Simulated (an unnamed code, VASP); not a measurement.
# Zn (Zinc): VASP beside the unnamed code, part 2 of 2

Wanted: the spread between two codes on one cell, functional and k mesh. The structure shown is the end of the unnamed-code relaxation below.

VASP 6.6.1 and the unnamed code.

So far. Step 3 (VASP: single point, PBEsol, pair 1): The run ends at a pressure of 4.21 GPa.

### 6. VASP: single point, PBEsol, pair 2 (continued)

Level of this step: PBEsol; plane waves and PAW (Zn) (VASP).

Numbers of over 12 decimals in the logs are rounded to 6 here.

From OUTCAR (step 6):

```text
  Total        1.6870832      1.6870832      0.0482450      0.0000000      0.0000000      0.0000000
  in kB       98.3431318     98.3431318      2.8122898      0.0000000      0.0000000      0.0000000
  external PRESSURE =      66.4995178 kB  Pullay stress =       0.0000000 kB

 POSITION                                       TOTAL-FORCE (eV/Angst)
 -----------------------------------------------------------------------------------
     -0.00000      1.45084      1.25648         0.000000     -0.000000      0.000000
      1.25646      0.72542      3.76944        -0.000000      0.000000      0.000000
 -----------------------------------------------------------------------------------
    total drift:                               -0.000000      0.000000      0.000000

  FREE ENERGIE OF THE ION-ELECTRON SYSTEM (eV)
  ---------------------------------------------------
  free  energy   TOTEN  =        -3.1214450681 eV

  energy  without entropy=       -3.1222559072  energy(sigma->0) =       -3.12171535

[... 1 part as in an earlier step ...]

[... 2 further parts left out ...]
[key lines of the parts left out:]
E-fermi :   3.4673
```

The run ends at a pressure of 6.65 GPa.

### 7. Side by side

Both answers:

```csv
quantity,unnamed code,VASP,difference
pressure (GPa),6.04,6.65,-0.61
```

### 8. The unnamed code: relaxation, PBEsol

This run makes the geometry at which the two programs are then compared. The cell compared in this pair holds 27.35 Å³, against 27.49 Å³ for the pair before.

The structure compared here is the end of the unnamed-code relaxation.

input.yaml

```yaml
crystal:
  lattice:
    - [2.4870136647, 0.0, 0.0]
    - [-1.2435068323, 2.1538170132, 0.0]
    - [0.0, 0.0, 5.0259143318]
  atoms:
    - { symbol: Zn, position: [0.3333333333, 0.6666666667, 0.25] }
    - { symbol: Zn, position: [0.6666666667, 0.3333333333, 0.75] }
kpoints:
  mp_grid: { grid: [18, 18, 8] }
hamiltonian:
  xc: pbesol
  pseudopotentials: { kind: paw, paw: { folder: soft_1 }, xc_functional: pbe }
scf:
  occupations: { method: methfessel_paxton, width: 0.2 }
output:
  forces: true
  stress: true
  eigenvalues: true
relax:
  adjacent_minimum: "off"
  f_tol: 0.001
  max_steps: 60
  cell: { stress_tol: 0.01, fix: [a, b, gamma] }
```

The run is started by

```sh
dft run input.yaml --threads 4 --pin off --max-ram 10240MiB --backend cpu --events-out ev --progress --plain --runs-dir out
```

The program printed:

```text
[...]
Crystal: 2 atoms, lattice volume = 26.922 Å³
Basis set: ecut = 420 eV, 503 PW (Γ), exchange–correlation on 36×36×72 points (8 copies of the dense FFT grid, shifted against one another)
Bands: 16, of which v1, the nominal top of the filled ones, is band 12 counted from 1 (11 counted from 0)
Symmetry: 24 space group operations
[...]
k-points: 185 of 2592
[...]
--- Relaxed structure (4 steps of the walk, 4 accepted, 1 SCFs on fresh bases) ---
[...]
cell:  # Å, volume = 27.3513 Å³
    - [2.487014, -2.886752940390581e-11, -7.344217725273625e-19]
    - [-1.243507, 2.153817, 3.6721088625629867e-19]
    - [-1.4841659153357547e-18, 0.0, 5.106123]
  atoms:
    - { symbol: Zn, position: [0.333333, 0.666667, 0.250000] }
    - { symbol: Zn, position: [0.666667, 0.333333, 0.750000] }
[key lines of the parts left out:]
SCF converged after 6 iterations
Free energy (F): -6561.734327 eV
Fermi energy:    12.210711 eV
P = ⅓ Tr σ = 8.0723 GPa (80.723 kbar)
```

It took 5.1 s on 4 threads of Arm Neoverse V2, shared host; peak memory 0.38 GiB.

### 9. VASP: single point, PBEsol, pair 3

The same cell, functional, mesh and smearing now go to VASP, with its own data sets.

INCAR

```
SYSTEM = Zn
PREC = Accurate
ENCUT = 500
EDIFF = 1E-06
NELM = 120
ISMEAR = 1
SIGMA = 0.2
LREAL = .FALSE.
ALGO = Normal
GGA = PS
NBANDS = 18
LORBIT = 11
LWAVE = .FALSE.
LCHARG = .FALSE.
ISIF = 2
LASPH = .TRUE.
GGA_COMPAT = .FALSE.
KPAR = 2
```

POSCAR

```
Zn
1.0
    2.4870136647      0.0000000000      0.0000000000
   -1.2435068323      2.1538170132      0.0000000000
    0.0000000000      0.0000000000      5.1061234006
Zn
2
Direct
    0.3333333333      0.6666666667      0.2500000000
    0.6666666667      0.3333333333      0.7500000000
```

KPOINTS

```
Automatic mesh
0
Gamma
18 18 8
0 0 0
```

Potentials, in the order of the species: Zn (PBE family, release 64).

The run is started by

```sh
mpirun -np 2 vasp_std
```

The program printed:

```text
[... set-up lines as in an earlier step ...]
 entering main loop
       N       E                     dE             d eps       ncg     rms          rms(c)
DAV:   1     0.104637287490E+03    0.10464E+03   -0.12291E+04  6988   0.212E+03
DAV:   2     0.726332177668E+00   -0.10391E+03   -0.10091E+03  6700   0.295E+02
DAV:   3    -0.343722111728E+01   -0.41636E+01   -0.41500E+01  7434   0.672E+01
DAV:   4    -0.345859891604E+01   -0.21378E-01   -0.21372E-01  7354   0.484E+00
[...]
DAV:   9    -0.308143314032E+01    0.36652E-04   -0.37580E-04  8528   0.254E-01    0.301E-02
DAV:  10    -0.308143436707E+01   -0.12268E-05   -0.28380E-05  7060   0.511E-02    0.348E-03
DAV:  11    -0.308143425624E+01    0.11083E-06   -0.77688E-07  4988   0.836E-03
   1 F= -.30814343E+01 E0= -.30817354E+01  d E =0.903575E-03
```

OUTCAR, selected parts (step 9):

```text
  Total        2.2046008      2.2046008      0.0422186      0.0000000     -0.0000000      0.0000000
  in kB      129.1404398    129.1404398      2.4730703      0.0000000     -0.0000000      0.0000000
  external PRESSURE =      86.9179833 kB  Pullay stress =       0.0000000 kB

 POSITION                                       TOTAL-FORCE (eV/Angst)
 -----------------------------------------------------------------------------------
     -0.00000      1.43588      1.27653         0.000000     -0.000000      0.000000
      1.24351      0.71794      3.82959        -0.000000      0.000000      0.000000
 -----------------------------------------------------------------------------------
    total drift:                                0.000000     -0.000000      0.000000

  FREE ENERGIE OF THE ION-ELECTRON SYSTEM (eV)
  ---------------------------------------------------
  free  energy   TOTEN  =        -3.0814342562 eV

  energy  without entropy=       -3.0823378310  energy(sigma->0) =       -3.08173545

[... 1 part as in an earlier step ...]

[... 2 further parts left out ...]
[key lines of the parts left out:]
E-fermi :   3.4572
```

The run ends at a pressure of 8.69 GPa.

### 10. Side by side

The two programs side by side:

```csv
quantity,unnamed code,VASP,difference
pressure (GPa),8.07,8.69,-0.62
```

### 11. What came out

```json
{"difference in pressure (single point, PBEsol, pair 1)": "-0.57 GPa", "difference in pressure (single point, PBEsol, pair 2)": "-0.61 GPa", "difference in pressure (single point, PBEsol, pair 3)": "-0.62 GPa"}
```

What this shows: The difference in pressure is -0.62 GPa (single point, PBEsol, pair 3), within the 1 GPa picked in this series as the mark of a large difference. 5 further pairs of this series are not shown here. How closely two codes agree says nothing of how well the functional describes the real material.

[Lines on the potential files, build, host, timing and source positions are cut from VASP's logs without a mark.]

[Logs are printed without paths, hosts, clocks, repeated set-up lines and the standing remarks that a program may print on its own settings, such as how far it seeks lower states.]

[Hosts, paths, dates, database ids (printed as entryN), source tags and the programs' standing remarks are cut or masked in the printed files.]

[VASP runs that did not converge can be left out without a line of their own.]
